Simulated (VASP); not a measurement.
Input of a VASP 6.6.1 run:

The input INCAR:

```
SYSTEM = CdS
PREC = Accurate ; ENCUT = 520
EDIFF = 1E-6 ; ISMEAR = -1
SIGMA = 0.05 ; LREAL = .False.
LASPH = .True. ; NELM = 80
ALGO = Normal ; ISIF = 2
LWAVE = .False. ; LCHARG = .False.
GGA = B5 ; ALDAX = 1.0
AGGAX = 1.0 ; AGGAC = 1.0
ALDAC = 0.0 ; IVDW = 12
VDW_S6 = 1.0 ; VDW_S8 = 2.6996
VDW_A1 = 0.4298 ; VDW_A2 = 4.2359
NBANDS = 26
```

The input KPOINTS:

```
Automatic mesh
0
Gamma
  7 7 4
  0 0 0
```

File POSCAR:

```
CdS
1.0
    4.1484516590      0.0000000000      0.0000000000
   -2.0742258295      3.5926645231      0.0000000000
    0.0000000000      0.0000000000      6.7832471869
Cd S
2 2
Direct
    0.6666666667      0.3333333333      0.5000092239
    0.3333333333      0.6666666667      0.0000092239
    0.6666666667      0.3333333333      0.8749907761
    0.3333333333      0.6666666667      0.3749907761
```

Potentials or basis: VASP PAW PBE potentials, release 64 (Cd, S).

Launch:

```sh
$ cat potpaw_PBE.64/Cd/POTCAR potpaw_PBE.64/S/POTCAR > POTCAR
$ mpirun -np 1 vasp_std > vasp.out
```

Q: Estimate the dispersion energy per atom.

A: -0.658 eV.

Q: What does it give for the band gap on the k mesh?

A: 1.14 eV.

Q: What does it give for the pressure?

A: 0.4 GPa.

Caveat: the PAW data sets were made with another functional, which shifts forces and pressure a little.

**The experiment to reproduce.**

From “Isotope dependence of band-gap energy”, 2008, arxiv:0807.2152, for a bulk crystal of CdS: band gap 2.5809 ± 0.0002 eV.

Against the measured gap of CdS, 2.5809 eV (quoted in “Isotope dependence of band-gap energy”, 2008, arxiv:0807.2152), the calculated 1.14 eV is off by -1.44 eV. So large a miss can be the level of theory's own, or it may mean another phase, state or a wrong row. Spin-orbit coupling on Cd is left out. The value is that of BLYP+D3(BJ), without temperature or zero-point motion. Semilocal functionals fall short of measured gaps as a rule.

Cost: the BLYP+D3(BJ) single point behind this (4 atoms in its input) needed 94 s (wall time) on one MPI rank of Intel Xeon 8259CL. The host was shared, so the time is rough.
